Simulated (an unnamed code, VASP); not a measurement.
# AlP in two plane-wave programs

One calculation is typed for both programs; each brings its own data sets. How far apart do they land? The cell is taken from a series of runs on this material, whose earlier steps may have relaxed, scaled, displaced or heated it; both programs get it as it stands.

Calculated with the unnamed code; plane waves, with VASP 6.6.1 beside it; PBE.

### Step 1. Starting point

The structure is tetragonal, space group I-4m2 (No. 119). Conventional cell: a = 3.920 Å, b = 3.920 Å, c = 5.397 Å, α = 90.00°, β = 90.00°, γ = 90.00°. Nearest to Al lie 4 P at 2.38 Å. P has 4 Al at 2.38 Å nearest. Farther neighbours are not listed.

As a file:

```
Al P
1.0
     0.00000    2.77216    2.69851
     2.77216    0.00000    2.69851
     2.77216    2.77216    0.00000
Al P
1 1
Direct
  0.00000 0.00000 0.00000
  0.75000 0.75000 0.75000
```

### Step 2. VASP: zone-centre phonons, PBE, pair 1

Second derivatives magnify differences that forces hide, and they need a tight electronic threshold.

Lines of VASP's logs that name or quote its potential files are left out.

File INCAR:

```
SYSTEM = AlP
PREC = Accurate
ENCUT = 500
EDIFF = 1E-08
NELM = 120
ISMEAR = 0
SIGMA = 0.01
LREAL = .FALSE.
ALGO = Normal
GGA = PE
NBANDS = 10
LORBIT = 11
LWAVE = .FALSE.
LCHARG = .FALSE.
ISIF = 2
IBRION = 8
LEPSILON = .TRUE.
LASPH = .TRUE.
GGA_COMPAT = .FALSE.
EFERMI = MIDGAP
KPAR = 2
```

File POSCAR:

```
AlP
1.0
    0.0000000000      2.7721595288      2.6985069666
    2.7721595288      0.0000000000      2.6985069666
    2.7721595288      2.7721595288      0.0000000000
Al P
1 1
Direct
    0.0000000000      0.0000000000      0.0000000000
    0.7500000000      0.7500000000      0.7500000000
```

File KPOINTS:

```
Automatic mesh
0
Gamma
12 12 12
0 0 0
```

Potentials, in the order of the species: Al and P (PBE family, release 64).

Started as:

```
mpirun -np 2 vasp_std
```

Numbers of over 12 decimals in the logs are rounded to 6 here.

The program printed:

```text
[banner, memory and clock lines left out]
running    2 mpi-ranks, on    1 nodes
 distrk:  each k-point on    1 cores,    2 groups
 distr:  one band on    1 cores,    1 groups

 POSCAR found type information on POSCAR AlP
 POSCAR found :  2 types and       2 ions
 LDA part: xc-table for (Slater+PW92), standard interpolation
 POSCAR, INCAR and KPOINTS ok, starting setup
 FFT: planning ... GRIDC
 FFT: planning ... GRID_SOFT
 FFT: planning ... GRID
 WAVECAR not read
 entering main loop
       N       E                     dE             d eps       ncg     rms          rms(c)
DAV:   1     0.113355633751E+02    0.11336E+02   -0.30608E+03  3292   0.591E+02
DAV:   2    -0.990011982699E+01   -0.21236E+02   -0.20356E+02  4418   0.906E+01
DAV:   3    -0.107108146141E+02   -0.81069E+00   -0.80904E+00  4166   0.178E+01
DAV:   4    -0.107170705399E+02   -0.62559E-02   -0.62553E-02  4048   0.183E+00
DAV:   5    -0.107171603458E+02   -0.89806E-04   -0.89805E-04  4040   0.202E-01    0.444E+00
DAV:   6    -0.104136571710E+02    0.30350E+00   -0.65394E-01  3594   0.320E+00    0.282E+00
DAV:   7    -0.103729206189E+02    0.40737E-01   -0.21822E-01  3932   0.203E+00    0.143E+00
DAV:   8    -0.103733259844E+02   -0.40537E-03   -0.15393E-02  3632   0.650E-01    0.235E-01
DAV:   9    -0.103732563487E+02    0.69636E-04   -0.71289E-04  3648   0.158E-01    0.983E-02
DAV:  10    -0.103734257659E+02   -0.16942E-03   -0.27047E-04  3626   0.939E-02    0.150E-02
DAV:  11    -0.103734272918E+02   -0.15260E-05   -0.30157E-05  4272   0.249E-02    0.917E-03
DAV:  12    -0.103734279653E+02   -0.67351E-06   -0.14013E-06  3636   0.783E-03    0.469E-03
DAV:  13    -0.103734283355E+02   -0.37017E-06   -0.68320E-07  3678   0.409E-03    0.197E-03
DAV:  14    -0.103734282921E+02    0.43465E-07   -0.22410E-08  3812   0.864E-04    0.128E-03
DAV:  15    -0.103734282701E+02    0.21988E-07   -0.41274E-09  1928   0.338E-04    0.378E-04
DAV:  16    -0.103734282643E+02    0.57313E-08   -0.86245E-10  1720   0.165E-04
   1 F= -.10373428E+02 E0= -.10373428E+02  d E =0.000000E+00
 Linear response reoptimize wavefunctions to high precision
DAV:   1    -0.103734282643E+02    0.60027E-10   -0.11021E-10  2102   0.669E-05
 Linear response G [H, r] |phi>, progress :
  Direction:   1
       N       E                     dE             d eps       ncg     rms
RMM:   1    -0.401947181187E+02   -0.40195E+02    0.25803E+00  8447   0.437E+01
RMM:   2    -0.305322822771E+02    0.96624E+01   -0.40634E+00  5393   0.120E+01
RMM:   3    -0.305172669865E+02    0.15015E-01   -0.12544E-01  5454   0.213E+00
RMM:   4    -0.305160712139E+02    0.11958E-02   -0.33226E-03  5705   0.350E-01
RMM:   5    -0.305160283678E+02    0.42846E-04   -0.28580E-04  5685   0.657E-02
RMM:   6    -0.305160141628E+02    0.14205E-04   -0.31872E-05  5869   0.146E-02
RMM:   7    -0.305160121306E+02    0.20322E-05   -0.50757E-06  5824   0.331E-03
RMM:   8    -0.305160117410E+02    0.38953E-06   -0.18491E-06  6163   0.853E-04
RMM:   9    -0.305160116897E+02    0.51304E-07   -0.25258E-06  5558   0.226E-04
RMM:  10    -0.305160115814E+02    0.10833E-06   -0.18795E-06  4098   0.725E-05
RMM:  11    -0.305160115799E+02    0.14746E-08   -0.18193E-07  3191   0.393E-05
RMM:  12    -0.305160115799E+02    0.53042E-10   -0.94449E-08  2639   0.351E-05
 Linear response G [H, r] |phi>, progress :
  Direction:   2
       N       E                     dE             d eps       ncg     rms
RMM:   1    -0.339286074804E+02   -0.33929E+02    0.38195E+01  8303   0.420E+01
RMM:   2    -0.270089866249E+02    0.69196E+01   -0.34054E+00  5364   0.111E+01
RMM:   3    -0.269977949341E+02    0.11192E-01   -0.10964E-01  5429   0.196E+00
RMM:   4    -0.269967167108E+02    0.10782E-02   -0.30155E-03  5698   0.330E-01
RMM:   5    -0.269966825277E+02    0.34183E-04   -0.25655E-04  5687   0.629E-02
RMM:   6    -0.269966704358E+02    0.12092E-04   -0.28284E-05  5879   0.141E-02
RMM:   7    -0.269966687110E+02    0.17249E-05   -0.48226E-06  5881   0.322E-03
RMM:   8    -0.269966683676E+02    0.34333E-06   -0.24221E-06  6117   0.832E-04
RMM:   9    -0.269966683446E+02    0.23068E-07   -0.42800E-07  5521   0.222E-04
RMM:  10    -0.269966682937E+02    0.50871E-07   -0.68115E-07  4249   0.742E-05
RMM:  11    -0.269966682893E+02    0.43800E-08   -0.18725E-07  3311   0.417E-05
RMM:  12    -0.269966682893E+02    0.98339E-11   -0.19802E-07  2613   0.371E-05
RMM:  13    -0.269966682894E+02   -0.79609E-10    0.76173E-07  2114   0.370E-05
RMM:  14    -0.269966682894E+02    0.20236E-10   -0.25872E-07  1881   0.368E-05
RMM:  15    -0.269966682895E+02   -0.13997E-09   -0.18249E-07  1761   0.368E-05
 Linear response G [H, r] |phi>, progress :
  Direction:   3
       N       E                     dE             d eps       ncg     rms
RMM:   1    -0.367967767356E+02   -0.36797E+02    0.24769E+01  8256   0.431E+01
RMM:   2    -0.287749310300E+02    0.80218E+01   -0.37301E+00  5341   0.116E+01
RMM:   3    -0.287612780125E+02    0.13653E-01   -0.10935E-01  5401   0.204E+00
[...]
Linear response to external field, progress :
  Direction:   1
       N       E                     dE             d eps       ncg     rms          rms(c)
RMM:   1    -0.869461729117E+00   -0.86946E+00   -0.35085E+00 22110   0.333E+00
RMM:   2    -0.899715629083E+00   -0.30254E-01   -0.13088E-02 15686   0.675E-01    0.146E+00
[...]
RMM:   5    -0.889122237072E+00   -0.25687E-01   -0.13494E-03  9054   0.238E-01    0.580E-02
RMM:   6    -0.889302763689E+00   -0.18053E-03   -0.45250E-05  9573   0.357E-02    0.368E-02
RMM:   7    -0.890572140435E+00   -0.12694E-02   -0.27357E-05  9109   0.321E-02    0.526E-03
RMM:   8    -0.890603710564E+00   -0.31570E-04   -0.85967E-07  9840   0.391E-03    0.784E-04
RMM:   9    -0.890654122247E+00   -0.50412E-04   -0.16958E-07  9365   0.248E-03    0.109E-03
RMM:  10    -0.890649742784E+00    0.43795E-05   -0.25783E-08 10009   0.449E-04    0.329E-04
RMM:  11    -0.890647564865E+00    0.21779E-05   -0.32223E-08  9331   0.191E-04    0.503E-05
RMM:  12    -0.890649136388E+00   -0.15715E-05   -0.12176E-08  6998   0.459E-05    0.469E-06
 change of polarisation eV/A/(eV/A) component  3 :     0.557     0.139     1.619
 dielectric tensor                  component  3 :     2.432     0.606     8.064
 Linear response DOF=           4
 Linear response progress:
  Degree of freedom:   1/  4
       N       E                     dE             d eps       ncg     rms          rms(c)
RMM:   1    -0.726049561232E-02   -0.72605E-02   -0.10535E-03 23766   0.580E-01
RMM:   2    -0.595506717833E-02    0.13054E-02   -0.52143E-04 14762   0.143E-01    0.648E-02
RMM:   3    -0.588358828387E-02    0.71479E-04   -0.33124E-05 15629   0.348E-02    0.392E-02
RMM:   4    -0.585578431398E-02    0.27804E-04   -0.26778E-05 14760   0.331E-02    0.631E-03
RMM:   5    -0.583921129522E-02    0.16573E-04   -0.17358E-06 15774   0.869E-03    0.107E-03
RMM:   6    -0.583473582487E-02    0.44755E-05   -0.97816E-08 16125   0.180E-03    0.580E-04
RMM:   7    -0.583247467650E-02    0.22611E-05   -0.24416E-08 15874   0.778E-04    0.129E-04
RMM:   8    -0.583226994606E-02    0.20473E-06   -0.61074E-09 16243   0.214E-04    0.424E-05
RMM:   9    -0.583228894032E-02   -0.18994E-07   -0.35756E-09 16300   0.718E-05    0.101E-05
RMM:  10    -0.583226888775E-02    0.20053E-07    0.26126E-10 16769   0.169E-05    0.459E-06
RMM:  11    -0.583226627171E-02    0.26160E-08   -0.22417E-09 16649   0.513E-06    0.745E-07
 first order change of Fermi-energy   0.11193E-04
 force on displaced ion       1 direction 1 :  -9.813  -0.000  -0.000
 Born effective charge ion    1 direction 1 :   2.276   0.000   0.000
 Linear response progress:
  Degree of freedom:   2/  4
       N       E                     dE             d eps       ncg     rms          rms(c)
RMM:   1    -0.698101467370E-02   -0.69810E-02   -0.89996E-04 13527   0.566E-01
RMM:   2    -0.583722525878E-02    0.11438E-02   -0.48476E-04  8682   0.140E-01    0.625E-02
RMM:   3    -0.576022925033E-02    0.76996E-04   -0.25174E-05  9115   0.339E-02    0.382E-02
RMM:   4    -0.571896059928E-02    0.41269E-04   -0.24677E-05  8660   0.339E-02    0.514E-03
RMM:   5    -0.570125027280E-02    0.17710E-04   -0.14070E-06  9246   0.787E-03    0.108E-03
RMM:   6    -0.569634541733E-02    0.49049E-05   -0.79485E-08  9387   0.178E-03    0.571E-04
RMM:   7    -0.569430192277E-02    0.20435E-05   -0.16134E-08  9223   0.755E-04    0.133E-04
RMM:   8    -0.569403663845E-02    0.26528E-06   -0.12634E-09  9454   0.232E-04    0.372E-05
RMM:   9    -0.569409278044E-02   -0.56142E-07   -0.39997E-10  9604   0.642E-05    0.101E-05
RMM:  10    -0.569407743242E-02    0.15348E-07   -0.12034E-09  9686   0.182E-05    0.403E-06
RMM:  11    -0.569407660373E-02    0.82869E-09   -0.21837E-09  9821   0.501E-06    0.754E-07
 first order change of Fermi-energy   0.13187E-03
 force on displaced ion       1 direction 3 :  -0.000  -0.000  -9.647
 Born effective charge ion    1 direction 3 :   0.000   0.000   2.176
 Linear response progress:
  Degree of freedom:   3/  4
       N       E                     dE             d eps       ncg     rms          rms(c)
RMM:   1    -0.499512514952E-01   -0.49951E-01    0.44449E-02 22534   0.147E+00
RMM:   2    -0.488093524395E-01    0.11419E-02   -0.10793E-03 14725   0.218E-01    0.113E-01
RMM:   3    -0.491316590838E-01   -0.32231E-03   -0.13851E-04 15329   0.589E-02    0.609E-02
RMM:   4    -0.496649756807E-01   -0.53332E-03   -0.96245E-05 15245   0.462E-02    0.146E-02
RMM:   5    -0.496828212777E-01   -0.17846E-04   -0.53201E-06 15905   0.145E-02    0.639E-03
RMM:   6    -0.496823179526E-01    0.50333E-06   -0.61881E-08 16402   0.185E-03    0.541E-03
RMM:   7    -0.496831386848E-01   -0.82073E-06   -0.90166E-08 15693   0.158E-03    0.391E-04
RMM:   8    -0.496825232527E-01    0.61543E-06   -0.11511E-09 16592   0.198E-04    0.178E-04
RMM:   9    -0.496822658009E-01    0.25745E-06    0.10198E-09 15941   0.116E-04    0.588E-05
RMM:  10    -0.496823972294E-01   -0.13143E-06   -0.39250E-10 17115   0.174E-05    0.986E-06
RMM:  11    -0.496824165328E-01   -0.19303E-07   -0.26159E-09 16453   0.762E-06    0.169E-06
RMM:  12    -0.496824156439E-01    0.88899E-09    0.34918E-09 16065   0.188E-06    0.166E-06
 first order change of Fermi-energy   0.34239E-04
 force on displaced ion       2 direction 1 :  -9.811   0.000  -0.000
 Born effective charge ion    2 direction 1 :  -2.278   0.000   0.000
 Linear response progress:
  Degree of freedom:   4/  4
       N       E                     dE             d eps       ncg     rms          rms(c)
RMM:   1    -0.495753914501E-01   -0.49575E-01    0.43301E-02 13075   0.146E+00
RMM:   2    -0.485834492898E-01    0.99194E-03   -0.10270E-03  8675   0.213E-01    0.109E-01
RMM:   3    -0.488955337219E-01   -0.31208E-03   -0.12067E-04  8938   0.561E-02    0.593E-02
RMM:   4    -0.494122785190E-01   -0.51674E-03   -0.85579E-05  9004   0.443E-02    0.142E-02
RMM:   5    -0.494276465574E-01   -0.15368E-04   -0.48626E-06  9278   0.139E-02    0.614E-03
RMM:   6    -0.494270174861E-01    0.62907E-06   -0.53885E-08  9577   0.177E-03    0.520E-03
RMM:   7    -0.494275682038E-01   -0.55072E-06   -0.78644E-08  9148   0.156E-03    0.381E-04
RMM:   8    -0.494268551315E-01    0.71307E-06   -0.94745E-10  9654   0.191E-04    0.190E-04
RMM:   9    -0.494266256297E-01    0.22950E-06   -0.31151E-10  9335   0.111E-04    0.569E-05
RMM:  10    -0.494267481447E-01   -0.12252E-06   -0.12903E-09 10010   0.169E-05    0.136E-05
RMM:  11    -0.494267695636E-01   -0.21419E-07   -0.47459E-09  9528   0.771E-06    0.142E-06
RMM:  12    -0.494267693787E-01    0.18493E-09    0.11905E-08  9351   0.207E-06    0.657E-07
 first order change of Fermi-energy   0.61855E-03
 force on displaced ion       2 direction 3 :   0.000   0.000  -9.650
 Born effective charge ion    2 direction 3 :   0.000   0.000  -2.178
 Born effective charges drift removed
 Linear response finished
```

Parts of OUTCAR (step 2):

```text
ion  position               nearest neighbor table
   1  0.000  0.000  0.000-   2 2.38   2 2.38   2 2.38   2 2.38
   2  0.750  0.750  0.750-   1 2.38   1 2.38   1 2.38   1 2.38

  LATTYP: Found a body centered tetragonal cell.
 ALAT       =     3.9204256027
 C/A-ratio  =     1.3766398040

 Subroutine GETGRP returns: Found  8 space group operations
 (whereof  8 operations were pure point group operations)

The static configuration has the point symmetry D_2d.

 Found    163 irreducible k-points:

   k-points           NKPTS =    163   k-points in BZ     NKDIM =    163   number of bands    NBANDS=     10

   dimension x,y,z NGX =    28 NGY =   28 NGZ =   30
   dimension x,y,z NGXF=    56 NGYF=   56 NGZF=   60

   ENCUT  =  500.0 eV  36.75 Ry    6.06 a.u.   7.05  7.05  7.15*2*pi/ulx,y,z

   NELECT =       8.0000    total number of electrons

 k-points in reciprocal lattice and weights: Automatic mesh
   0.00000000  0.00000000  0.00000000       0.001
   0.08333333  0.00000000  0.00000000       0.005
   0.16666667  0.00000000  0.00000000       0.005
   0.25000000  0.00000000  0.00000000       0.005
   0.33333333  0.00000000  0.00000000       0.005
   0.41666667  0.00000000  0.00000000       0.005
   0.50000000  0.00000000  0.00000000       0.002
   0.08333333  0.08333333  0.00000000       0.001
   0.16666667  0.08333333  0.00000000       0.005
[...]
-0.33333333  0.16666667  0.50000000       0.002
  -0.25000000  0.25000000  0.50000000       0.001

 average (electrostatic) potential at core
       1 -75.2611       2 -82.7549

  Total       -0.0197462     -0.0197462      0.4026892      0.0000000      0.0000000      0.0000000
  in kB       -0.7627890     -0.7627890     15.5557377      0.0000000      0.0000000      0.0000000
  external PRESSURE =       4.6767199 kB  Pullay stress =       0.0000000 kB

  energy-cutoff  :      500.00
  volume of cell :       41.48
      direct lattice vectors                 reciprocal lattice vectors
     0.000000000  2.772159529  2.698506967    -0.180364800  0.180364800  0.185287645
     2.772159529  0.000000000  2.698506967     0.180364800 -0.180364800  0.185287645
     2.772159529  2.772159529  0.000000000     0.180364800  0.180364800 -0.185287645

 POSITION                                       TOTAL-FORCE (eV/Angst)
 -----------------------------------------------------------------------------------
      0.00000      0.00000      0.00000        -0.000000     -0.000000     -0.000000
      4.15824      4.15824      4.04776         0.000000      0.000000      0.000000
 -----------------------------------------------------------------------------------
    total drift:                                0.000001      0.000001      0.000002

 MACROSCOPIC STATIC DIELECTRIC TENSOR (including local field effects in DFT)
 ------------------------------------------------------
           8.202002    -0.000000     0.000000
          -0.000000     8.202002     0.000000
           0.000000     0.000000     8.063762
 ------------------------------------------------------

 PIEZOELECTRIC TENSOR (including local field effects)  for field in x, y, z        (C/m^2)
          XX          YY          ZZ          XY          YZ          ZX
  --------------------------------------------------------------------------------
  x    -0.00000     0.00000     0.00000     0.00000     0.67851     0.00000
  y     0.00000     0.00000     0.00000     0.00000     0.00000     0.67851
  z     0.00000     0.00000     0.00000     0.69345     0.00000     0.00000

 BORN EFFECTIVE CHARGES (including local field effects) (in |e|, cummulative output)
 ---------------------------------------------------------------------------------
 ion    1
    1     2.27747     0.00000     0.00000
    2     0.00000     2.27747     0.00000
    3     0.00000     0.00000     2.17705
 ion    2
    1    -2.27747     0.00000    -0.00000
    2     0.00000    -2.27747    -0.00000
    3     0.00000     0.00000    -2.17705

 Eigenvectors and eigenvalues of the dynamical matrix
 ----------------------------------------------------

   1 f  =   12.895808 THz    81.026748 2PiTHz  430.157837 cm-1    53.332751 meV
             X         Y         Z           dx          dy          dz
      0.000000  0.000000  0.000000     0.270966   -0.679035    0.000000
      4.158239  4.158239  4.047760    -0.252866    0.633677    0.000000

   2 f  =   12.895808 THz    81.026748 2PiTHz  430.157837 cm-1    53.332751 meV
             X         Y         Z           dx          dy          dz
      0.000000  0.000000  0.000000    -0.679035   -0.270966    0.000000
      4.158239  4.158239  4.047760     0.633677    0.252866    0.000000

   3 f  =   12.787989 THz    80.349306 2PiTHz  426.561404 cm-1    52.886850 meV
             X         Y         Z           dx          dy          dz
      0.000000  0.000000  0.000000     0.000000    0.000000    0.731012
      4.158239  4.158239  4.047760     0.000000    0.000000   -0.682364

   4 f/i=    0.000808 THz     0.005076 2PiTHz    0.026949 cm-1     0.003341 meV
             X         Y         Z           dx          dy          dz
      0.000000  0.000000  0.000000     0.664506   -0.154660    0.000000
      4.158239  4.158239  4.047760     0.712071   -0.165730    0.000000

   5 f/i=    0.000808 THz     0.005076 2PiTHz    0.026949 cm-1     0.003341 meV
             X         Y         Z           dx          dy          dz
      0.000000  0.000000  0.000000     0.154660    0.664506    0.000000
      4.158239  4.158239  4.047760     0.165730    0.712071    0.000000

   6 f/i=    0.000902 THz     0.005666 2PiTHz    0.030082 cm-1     0.003730 meV
             X         Y         Z           dx          dy          dz
      0.000000  0.000000  0.000000     0.000000    0.000000   -0.682364
      4.158239  4.158239  4.047760     0.000000    0.000000   -0.731012

 MACROSCOPIC STATIC DIELECTRIC TENSOR IONIC CONTRIBUTION
 ------------------------------------------------------
           2.306343     0.000000     0.000000
           0.000000     2.306343     0.000000
           0.000000     0.000000     2.143100
 ------------------------------------------------------

 ELASTIC MODULI CONTR FROM IONIC RELAXATION (kBar)
 Direction    XX          YY          ZZ          XY          YZ          ZX
 --------------------------------------------------------------------------------
 XX           0.0000      0.0000      0.0000      0.0000      0.0000      0.0000
 YY           0.0000      0.0000      0.0000      0.0000      0.0000      0.0000
 ZZ           0.0000      0.0000      0.0000      0.0000      0.0000      0.0000
 XY           0.0000      0.0000      0.0000   -241.4372      0.0000      0.0000
 YZ           0.0000      0.0000      0.0000      0.0000   -233.0762     -0.0000
 ZX           0.0000      0.0000      0.0000      0.0000     -0.0000   -220.0792
 --------------------------------------------------------------------------------

 PIEZOELECTRIC TENSOR IONIC CONTR  for field in x, y, z        (C/m^2)
          XX          YY          ZZ          XY          YZ          ZX
  --------------------------------------------------------------------------------
  x     0.00000     0.00000     0.00000    -0.00000    -0.68990    -0.00000
  y     0.00000     0.00000     0.00000    -0.00000    -0.00000    -0.67038
  z     0.00000     0.00000     0.00000    -0.67685     0.00000     0.00000
```

[end of part 1 of 2]

[Lines on the potential files, build, host, timing and source positions are cut from VASP's logs without a mark.]

[Logs are printed without paths, hosts, clocks, repeated set-up lines and the standing remarks that a program may print on its own settings, such as how far it seeks lower states.]

[Hosts, paths, dates, database ids (printed as entryN), source tags and the programs' standing remarks are cut or masked in the printed files.]

[VASP runs that did not converge can be left out without a line of their own.]
